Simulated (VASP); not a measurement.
# La8Sn4Hg4O in VASP: single point with LDA

Aim: the single point of La8Sn4Hg4O with LDA.

Program: VASP 6.6.1. These are calculated values, not measurements. Logs are shortened: lines on timing, memory, paths and dates and some standing lists are left out, and cuts for length are marked.

## 1. The cell of the first run

The cell holds a slab with vacuum, 17 atoms: a = 7.855 Å, b = 7.855 Å, c = 18.891 Å, α = 90.00°, β = 90.00°, γ = 90.00°.

## 2. Single point, LDA

INCAR reads:

```
ALGO = Normal
EDIFF = 1E-6
ENCUT = 520
GGA = CA
GGA_COMPAT = False
ISIF = 2
ISMEAR = -1
LASPH = True
LCHARG = False
LMAXMIX = 6
LREAL = False
LWAVE = False
NBANDS = 113
NELM = 200
NELMDL = -8
PREC = Accurate
SIGMA = 0.1
```

KPOINTS reads:

```
k-points
0
Gamma
  2 2 1
```

POSCAR reads:

```
La8Sn4Hg4O
1.0
    7.8548760000      0.0000000000      0.0000000000
    0.0000000000      7.8548760000      0.0000000000
    0.0000000000      0.0000000000     18.8911570000
La Sn Hg O
8 4 4 1
Direct
    0.7806488607      0.7431434946      0.1490379864
    0.2531039319      0.6743836567      0.1503401830
    0.2763633697      0.2085456219      0.1394938383
    0.7523352374      0.3006667451      0.1605036685
    0.7610686661      0.2229825143      0.3364695979
    0.2643326260      0.2160314179      0.3347915641
    0.2446123911      0.7926286806      0.3619577139
    0.7571602658      0.7631310793      0.3687863057
    0.0000000000      0.0000000000      0.0529348202
    0.4999951622      0.4999951622      0.0529348202
    0.0121962460      0.4824519190      0.2597564564
    0.5119495203     -0.0646732043      0.2340566012
    0.0295612560     -0.0008402424      0.2272597703
    0.4944062771      0.5027450465      0.2692317892
    0.0000000000      0.4999951622      0.0529348202
    0.4999951622      0.0000000000      0.0529348202
   -0.0177978621      0.7720809342      0.4248813347
```

Potentials or basis: VASP PAW LDA potentials, release 64 (La, Sn_d, Hg, O).

Run with:

```
> cat potpaw_LDA.64/La/POTCAR potpaw_LDA.64/Sn_d/POTCAR potpaw_LDA.64/Hg/POTCAR potpaw_LDA.64/O/POTCAR > POTCAR
> mpirun -np 1 vasp_std > vasp.out
```

OUTCAR:

```text
EDIFF = 1E-6
   ENCUT = 520
   GGA = CA
   ISIF = 2
   ISMEAR = -1
   LASPH = True
   LREAL = False
   NELM = 200
   NELMDL = -8
   PREC = Accurate

 ion  position               nearest neighbor table
   1  0.781  0.743  0.149-  12 3.05  15 3.15  13 3.17   9 3.21  10 3.44  11 3.45   4 3.49  16 3.50
                            14 3.71
   2  0.253  0.674  0.150-  10 3.00  15 3.04  11 3.18  14 3.23  12 3.29  13 3.42   3 3.67  16 3.70

   3  0.276  0.209  0.139-  16 2.91  13 3.04   9 3.17  10 3.32  12 3.35  15 3.55   2 3.67
   4  0.752  0.301  0.161-  11 3.12  15 3.22  10 3.24  14 3.29   5 3.38  13 3.46   1 3.49   9 3.67
                            16 3.69  12 3.71
   5  0.761  0.223  0.336-  11 3.19  14 3.29   4 3.38  13 3.43  12 3.56   8 3.66
   6  0.264  0.216  0.335-  14 3.14  11 3.21  13 3.23   7 3.37  12 3.50
   7  0.245  0.793  0.362-  17 2.38   6 3.37  12 3.39  13 3.46  14 3.48  11 3.61
   8  0.757  0.763  0.369-  17 2.06  14 3.46  12 3.47  11 3.62   5 3.66
   9  0.000  0.000  0.053-   3 3.17   1 3.21  13 3.30   4 3.67
  10  0.500  0.500  0.053-   2 3.00   4 3.24   3 3.32   1 3.44
  11  0.012  0.482  0.260-   4 3.12   2 3.18   5 3.19   6 3.21   1 3.45   7 3.61   8 3.62  14 3.80

  12  0.512  0.935  0.234-   1 3.05   2 3.29   3 3.35   7 3.39  16 3.46  14 3.46   8 3.47   6 3.50
                             5 3.56   4 3.71
  13  0.030  0.999  0.227-   3 3.04   1 3.17   6 3.23   9 3.30   2 3.42   5 3.43   4 3.46   7 3.46

  14  0.494  0.503  0.269-   6 3.14   2 3.23   5 3.29   4 3.29   8 3.46  12 3.46   7 3.48   1 3.71
                            11 3.80
  15  0.000  0.500  0.053-   2 3.04   1 3.15   4 3.22   3 3.55
  16  0.500  0.000  0.053-   3 2.91  12 3.46   1 3.50   4 3.69   2 3.70
  17  0.982  0.772  0.425-   8 2.06   7 2.38

  LATTYP: Found a simple tetragonal cell.
 ALAT       =     7.8548760000
 C/A-ratio  =     2.4050229437

  Lattice vectors:

 A1 = (   7.8548760000,   0.0000000000,   0.0000000000)
 A2 = (   0.0000000000,   7.8548760000,   0.0000000000)
 A3 = (   0.0000000000,   0.0000000000,  18.8911570000)

Analysis of symmetry for initial positions (statically):
=====================================================================
 Subroutine PRICEL returns:
 Original cell was already a primitive cell.

 Routine SETGRP: Setting up the symmetry group for a
 simple tetragonal supercell.

 Subroutine GETGRP returns: Found  1 space group operations
 (whereof  1 operations were pure point group operations)
 out of a pool of 16 trial point group operations.

The static configuration has the point symmetry C_1 .

Analysis of symmetry for dynamics (positions and initial velocities):
=====================================================================
 Subroutine PRICEL returns:
 Original cell was already a primitive cell.

 Routine SETGRP: Setting up the symmetry group for a
 simple tetragonal supercell.

 Subroutine GETGRP returns: Found  1 space group operations
 (whereof  1 operations were pure point group operations)
 out of a pool of 16 trial point group operations.

The dynamic configuration has the point symmetry C_1 .

 Subroutine INISYM returns: Found  1 space group operations
 (whereof  1 operations are pure point group operations),
 and found     1 'primitive' translations

----------------------------------------------------------------------------------------

                                     Primitive cell

  volume of cell :    1165.5669

  direct lattice vectors                    reciprocal lattice vectors
     7.854876000  0.000000000  0.000000000     0.127309457  0.000000000  0.000000000
     0.000000000  7.854876000  0.000000000     0.000000000  0.127309457  0.000000000
     0.000000000  0.000000000 18.891157000     0.000000000  0.000000000  0.052934820

  length of vectors
     7.854876000  7.854876000 18.891157000     0.127309457  0.127309457  0.052934820

  position of ions in fractional coordinates (direct lattice)
     0.780648861  0.743143495  0.149037986
     0.253103932  0.674383657  0.150340183
     0.276363370  0.208545622  0.139493838
     0.752335237  0.300666745  0.160503668
     0.761068666  0.222982514  0.336469598
     0.264332626  0.216031418  0.334791564
[... 9 lines left out ...]
     0.499995162  0.000000000  0.052934820
     0.982202138  0.772080934  0.424881335

  ion indices of the primitive-cell ions
   primitive index   ion index
                 1           1
                 2           2
                 3           3
                 4           4
                 5           5
                 6           6
[... 9 lines left out ...]
                16          16
                17          17

----------------------------------------------------------------------------------------

 KPOINTS: k-points

Automatic generation of k-mesh.
 Grid dimensions read from file:
 generate k-points for:    2    2    1

 Generating k-lattice:

  Cartesian coordinates                     Fractional coordinates (reciprocal lattice)
     0.063654729  0.000000000  0.000000000     0.500000000  0.000000000  0.000000000
     0.000000000  0.063654729  0.000000000     0.000000000  0.500000000  0.000000000
     0.000000000  0.000000000  0.052934820     0.000000000  0.000000000  1.000000000

  Length of vectors
     0.063654729  0.063654729  0.052934820

  Shift w.r.t. Gamma in fractional coordinates (k-lattice)
     0.000000000  0.000000000  0.000000000

 Subroutine IBZKPT returns following result:
 ===========================================

 Found      4 irreducible k-points:

 Following reciprocal coordinates:
            Coordinates               Weight
  0.000000  0.000000  0.000000      1.000000
  0.500000  0.000000  0.000000      1.000000
  0.000000  0.500000  0.000000      1.000000
  0.500000  0.500000  0.000000      1.000000
   k-points           NKPTS =      4   k-points in BZ     NKDIM =      4   number of bands    NBANDS=    113
   number of dos      NEDOS =    301   number of ions     NIONS =     17
   total plane-waves  NPLWV = 518400
   dimension x,y,z NGX =    60 NGY =   60 NGZ =  144
   dimension x,y,z NGXF=   120 NGYF=  120 NGZF=  288
   ions per type =               8   4   4   1
   NGX,Y,Z   is equivalent  to a cutoff of  12.70, 12.70, 12.67 a.u.
   NGXF,Y,Z  is equivalent  to a cutoff of  25.40, 25.40, 25.34 a.u.
 SYSTEM =  unknown system
   PREC   = accura    normal or accurate (medium, high low for compatibility)
   ISTART =      0    job   : 0-new  1-cont  2-samecut
   ICHARG =      2    charge: 1-file 2-atom 10-const
   ISPIN  =      1    spin polarized calculation?
   LNONCOLLINEAR =      F non collinear calculations
   LSORBIT =      F    spin-orbit coupling
   LASPH  =      T    aspherical Exc in radial PAW
   ENCUT  =  520.0 eV  38.22 Ry    6.18 a.u.  14.60 14.60 35.13*2*pi/ulx,y,z
   NELM   =    200;   NELMIN=  2; NELMDL= -8     # of ELM steps
   EDIFF  = 0.1E-05   stopping-criterion for ELM
   LREAL  =      F    real-space projection
   EDIFFG = 0.1E-04   stopping-criterion for IOM
   NSW    =      0    number of steps for IOM
   IBRION =     -1    ionic relax: 0-MD 1-quasi-New 2-CG
   NFREE  =      0    steps in history (QN), initial steepest desc. (CG)
   ISIF   =      2    stress and relaxation
   ISYM   =      2    0-nonsym 1-usesym 2-fastsym
   POTIM  = 0.5000    time-step for ionic-motion
   TEBEG  =    0.0;   TEEND  =   0.0 temperature during run
   PSTRESS=    0.0 pullay stress
   NELECT =     198.0000    total number of electrons
   NUPDOWN=      -1.0000    fix difference up-down
   EMIN   =  10.00;   EMAX   =-10.00  energy-range for DOS
   EFERMI =   0.00;   METHOD = LEGACY
   ISMEAR =    -1;   SIGMA  =   0.10  broadening in eV -4-tet -1-fermi 0-gaus
   EFERMI_NEDOS =   21; number of points for ismear=-14 and -15
   IALGO  =     38    algorithm
   IMIX   =      4    mixing-type and parameters
     AMIX     =   0.40;   BMIX     =  1.00
     AMIX_MAG =   1.60;   BMIX_MAG =  1.00
  volume/ion in A,a.u.               =      68.56       462.68
  Fermi-wavevector in a.u.,A,eV,Ry     =   0.906673  1.713364 11.184757  0.822056
  Thomas-Fermi vector in A             =   2.030389
   LORBIT       =      0    0 simple, 1 ext, 2 COOP (PROOUT), +10 PAW based schemes
   GGA     = CA    functional components
   LHFCALC =     F    Hartree Fock is set to
   AEXX    =    0.0000 exact exchange contribution
   IVDW    =     0    specifies the selected vdW correction
   LEPSILON=     F    determine dielectric tensor
   LRPA    =     F    only Hartree local field effects (RPA)
 non-spin polarized calculation
  energy-cutoff  :      520.00
  volume of cell :     1165.57
 maximum number of plane-waves:     31398
 NGX is ok and might be reduce to    60
   NGX = 29   NGY = 29   NGZ = 71

 number of electron     197.9999994 magnetization

 Free energy of the ion-electron system (eV)
  ---------------------------------------------------
  ext. energy  EPLUGINS =         0.00000000
  ---------------------------------------------------
  free energy    TOTEN  =       -77.69645157 eV

  energy without entropy =      -77.18400765  energy(sigma->0) =      -77.44022961

 E-fermi :   0.7871     XC(G=0):  -5.2920

 val. band max:        0.7782317161   @ k =   0.5000   0.5000   0.0000
 cond. band min:       0.8054345407   @ k =   0.0000   0.0000   0.0000
 fundamental gap:      0.0272028246
 Fermi energy:         0.7871362948

 k-point     1 :       0.0000    0.0000    0.0000
  band No.  band energies     occupation
      1     -32.5569      2.00000
      2     -32.4923      2.00000
      3     -32.3872      2.00000
      4     -32.0747      2.00000
      5     -32.0572      2.00000
      6     -31.9630      2.00000
[... 103 lines left out ...]
    110       1.6145      0.00051
    111       1.6788      0.00027

 k-point     2 :       0.5000    0.0000    0.0000
  band No.  band energies     occupation
      1     -32.5529      2.00000
      2     -32.4947      2.00000
      3     -32.3874      2.00000
      4     -32.0766      2.00000
      5     -32.0540      2.00000
      6     -31.9686      2.00000
[... 103 lines left out ...]
    110       1.6361      0.00041
    111       1.7045      0.00021

 k-point     3 :       0.0000    0.5000    0.0000
  band No.  band energies     occupation
      1     -32.5562      2.00000
      2     -32.4899      2.00000
      3     -32.3900      2.00000
      4     -32.0758      2.00000
      5     -32.0523      2.00000
      6     -31.9679      2.00000
[... 103 lines left out ...]
    110       1.6813      0.00026
    111       1.7225      0.00017

 k-point     4 :       0.5000    0.5000    0.0000
  band No.  band energies     occupation
      1     -32.5524      2.00000
      2     -32.4920      2.00000
      3     -32.3902      2.00000
      4     -32.0776      2.00000
      5     -32.0496      2.00000
      6     -31.9673      2.00000
[... 103 lines left out ...]
    110       1.6069      0.00055
    111       1.6824      0.00026
 [bands above 111 left out]

------------------------ aborting loop because EDIFF is reached ----------------------------------------

  FORCE on cell =-STRESS in cart. coord.  units (eV):
  Direction    XX          YY          ZZ          XY          YZ          ZX
  --------------------------------------------------------------------------------------
  -------------------------------------------------------------------------------------
  Total      -13.5734273     -9.5956349     -5.6885300      0.6092962      0.9009497     -1.0935492
  in kB      -18.6579051    -13.1900692     -7.8193996      0.8375328      1.2384370     -1.5031824
  external PRESSURE =     -13.2224579 kB  Pullay stress =       0.0000000 kB

 VOLUME and BASIS-vectors are now :
 -----------------------------------------------------------------------------
  energy-cutoff  :      520.00
  volume of cell :     1165.57
      direct lattice vectors                 reciprocal lattice vectors
     7.854876000  0.000000000  0.000000000     0.127309457  0.000000000  0.000000000
     0.000000000  7.854876000  0.000000000     0.000000000  0.127309457  0.000000000
     0.000000000  0.000000000 18.891157000     0.000000000  0.000000000  0.052934820

 POSITION                                       TOTAL-FORCE (eV/Angst)
 -----------------------------------------------------------------------------------
      6.13190      5.83730      2.81550        -0.178934     -0.150071     -0.419450
      1.98810      5.29720      2.84010         0.248096      1.133714      0.038392
      2.17080      1.63810      2.63520        -0.301741      0.849380      0.299724
      5.90950      2.36170      3.03210        -0.478347     -0.962502     -0.743112
      5.97810      1.75150      6.35630        -0.350916     -0.298096     -0.505108
      2.07630      1.69690      6.32460         0.451333      0.331032     -0.347941
[... 9 lines left out ...]
      3.92740      0.00000      1.00000         0.608616     -0.594960     -0.239689
      7.71508      6.06460      8.02650         0.767558      0.233296     -1.344487
 -----------------------------------------------------------------------------------
    total drift:                                0.000575      0.000680      0.002877

  FREE ENERGIE OF THE ION-ELECTRON SYSTEM (eV)
  ---------------------------------------------------
  free  energy   TOTEN  =       -77.6964515679 eV

  energy  without entropy=      -77.1840076504  energy(sigma->0) =      -77.44022961
```

It took 29 min on 1 thread of Intel Xeon 6975P-C (Granite Rapids), shared host; peak memory 0.96 GiB.

Results:

```
Free energy            : -77.6965 eV
Largest force          : 1.950 eV/Å
Band gap on the k mesh : zero (bands 99 and 100 overlap by 0.05 eV)
```

Forces in eV/Å, atoms in the order of the input:
```
La  -0.179 -0.150 -0.419
La   0.248  1.134  0.038
La  -0.302  0.849  0.300
La  -0.478 -0.963 -0.743
La  -0.351 -0.298 -0.505
La   0.451  0.331 -0.348
La  -1.769 -0.804  0.160
La   0.932 -0.458 -0.004
Sn  -0.074 -0.074  0.706
Sn   0.556 -0.257  0.105
Sn   0.293  0.488  0.668
Sn  -0.295  1.184  1.063
Hg  -0.422 -0.177  0.525
Hg   0.084 -0.023  0.332
Hg  -0.071 -0.420 -0.293
Hg   0.609 -0.595 -0.240
O    0.768  0.233 -1.344
```

Levels at points of the mesh, in eV from the Fermi level:
```tsv
k point	band 96	band 97	band 98	band 99	band 100	band 101
(0.00, 0.00, 0.00)	-0.41	-0.34	-0.07	0.02	0.08	0.19
(0.50, 0.00, 0.00)	-0.68	-0.59	-0.41	0.04	0.05	0.18
(0.00, 0.50, 0.00)	-0.67	-0.45	-0.37	-0.03	0.15	0.33
(0.50, 0.50, 0.00)	-0.50	-0.33	-0.21	-0.11	-0.01	0.10
```

Caveat: the k points lie up to 0.40 Å⁻¹ apart; the atoms stand as in a frame of molecular dynamics; there is no dipole correction, which matters where the two faces differ; spin-orbit coupling is left out, which moves the levels of the heavy elements.

The gap in the log of VASP goes by the Fermi energy; the results here count the filled bands.